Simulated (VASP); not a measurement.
# GaN: G0W0 levels extrapolated to a complete basis

GaN, F-43m (no. 216), 2 atoms in the cell. PBE, G0W0 extrapolated in the basis; PAW potentials Ga_d_GW, N_GW (PBE set).

GW scheme: G0W0; Iterations: 1; Response cutoff over orbital cutoff: 0.667; Orbital cutoffs (eV): (450 560 710); Frequency points: 48.

## Input

INCAR.step1:
```
SYSTEM = GaN
PREC = Accurate
ENCUT = 450
ISMEAR = 0
SIGMA = 0.05
LASPH = .TRUE.
LREAL = .FALSE.
GGA = PE
ALGO = Normal
EDIFF = 1E-8
NELM = 150
LWAVE = .TRUE.
LCHARG = .FALSE.
```

INCAR.step2, as INCAR.step1 but for:
```
- ALGO = Normal
- NELM = 150
+ ALGO = Exact
+ NELM = 1
+ ISTART = 1
+ NBANDS = 531
+ LOPTICS = .TRUE.
```

INCAR.step3:
```
SYSTEM = GaN
PREC = Accurate
ENCUT = 450
ISMEAR = 0
SIGMA = 0.05
LASPH = .TRUE.
LREAL = .FALSE.
GGA = PE
ALGO = EVGW0
NBANDS = 532
NBANDSGW = 13
ENCUTGW = 300
NOMEGA = 48
PRECFOCK = Fast
ISTART = 1
LWAVE = .FALSE.
LCHARG = .FALSE.
NELMGW = 1
```

INCAR.step4:
```
SYSTEM = GaN
PREC = Accurate
ENCUT = 560
ISMEAR = 0
SIGMA = 0.05
LASPH = .TRUE.
LREAL = .FALSE.
GGA = PE
ALGO = Normal
EDIFF = 1E-8
NELM = 150
LWAVE = .TRUE.
LCHARG = .FALSE.
```

INCAR.step5, as INCAR.step4 but for:
```
- ALGO = Normal
- NELM = 150
+ ALGO = Exact
+ NELM = 1
+ ISTART = 1
+ NBANDS = 701
+ LOPTICS = .TRUE.
```

INCAR.step6:
```
SYSTEM = GaN
PREC = Accurate
ENCUT = 560
ISMEAR = 0
SIGMA = 0.05
LASPH = .TRUE.
LREAL = .FALSE.
GGA = PE
ALGO = EVGW0
NBANDS = 704
NBANDSGW = 13
ENCUTGW = 373
NOMEGA = 48
PRECFOCK = Fast
ISTART = 1
LWAVE = .FALSE.
LCHARG = .FALSE.
NELMGW = 1
```

INCAR.step7:
```
SYSTEM = GaN
PREC = Accurate
ENCUT = 710
ISMEAR = 0
SIGMA = 0.05
LASPH = .TRUE.
LREAL = .FALSE.
GGA = PE
ALGO = Normal
EDIFF = 1E-8
NELM = 150
LWAVE = .TRUE.
LCHARG = .FALSE.
```

INCAR.step8, as INCAR.step7 but for:
```
- ALGO = Normal
- NELM = 150
+ ALGO = Exact
+ NELM = 1
+ ISTART = 1
+ NBANDS = 982
+ LOPTICS = .TRUE.
```

INCAR.step9:
```
SYSTEM = GaN
PREC = Accurate
ENCUT = 710
ISMEAR = 0
SIGMA = 0.05
LASPH = .TRUE.
LREAL = .FALSE.
GGA = PE
ALGO = EVGW0
NBANDS = 984
NBANDSGW = 13
ENCUTGW = 473
NOMEGA = 48
PRECFOCK = Fast
ISTART = 1
LWAVE = .FALSE.
LCHARG = .FALSE.
NELMGW = 1
```

KPOINTS:
```
k-points
0
Gamma
  2 2 2
```

POSCAR:
```
GaN
1.0
    0.0000000000      2.2535006075      2.2535006075
    2.2535006075      0.0000000000      2.2535006075
    2.2535006075      2.2535006075      0.0000000000
Ga N
1 1
Direct
    0.0000000000      0.0000000000      0.0000000000
    0.2500000000      0.2500000000      0.2500000000
```

Commands (each step's output is kept before the next begins):
```
cat potpaw_PBE.64/Ga_d_GW/POTCAR potpaw_PBE.64/N_GW/POTCAR > POTCAR
cp INCAR.step1 INCAR
mpirun -np 4 vasp_std > vasp.out
cp INCAR.step2 INCAR
mpirun -np 4 vasp_std > vasp.out
cp INCAR.step3 INCAR
mpirun -np 4 vasp_std > vasp.out
rm WAVECAR CHG WAVEDER
cp INCAR.step4 INCAR
mpirun -np 4 vasp_std > vasp.out
cp INCAR.step5 INCAR
mpirun -np 4 vasp_std > vasp.out
cp INCAR.step6 INCAR
mpirun -np 4 vasp_std > vasp.out
rm WAVECAR CHG WAVEDER
cp INCAR.step7 INCAR
mpirun -np 4 vasp_std > vasp.out
cp INCAR.step8 INCAR
mpirun -np 4 vasp_std > vasp.out
cp INCAR.step9 INCAR
mpirun -np 4 vasp_std > vasp.out
```

## Result

- Gap on the mesh, extrapolated (eV): 2.30
- Gap at the zone centre, extrapolated (eV): 2.30
- Shift of the valence top, extrapolated (eV): -0.91
- Shift of the conduction bottom, extrapolated (eV): -0.10
- Largest miss of the line in the mesh gap (eV): 0.008

Levels against the basis:

| orbital cutoff (eV) | plane waves | bands | gap (eV) | gap at the zone centre (eV) | shift of the valence top (eV) | shift of the conduction bottom (eV) |
|---|---|---|---|---|---|---|
| 450 | 531 | 532 | 2.294 | 2.294 | -0.731 | 0.077 |
| 560 | 701 | 704 | 2.285 | 2.285 | -0.768 | 0.029 |
| 710 | 982 | 984 | 2.299 | 2.299 | -0.817 | -0.005 |

Limits: only the basis is extrapolated, not the 2 × 2 × 2 mesh; the dielectric constant, 54, is that of the 2 × 2 × 2 mesh and far above the crystal's own.

VASP 6.6.1 took 73 s on 4 cores (Intel Xeon 6975P-C (Granite Rapids)), a shared host.
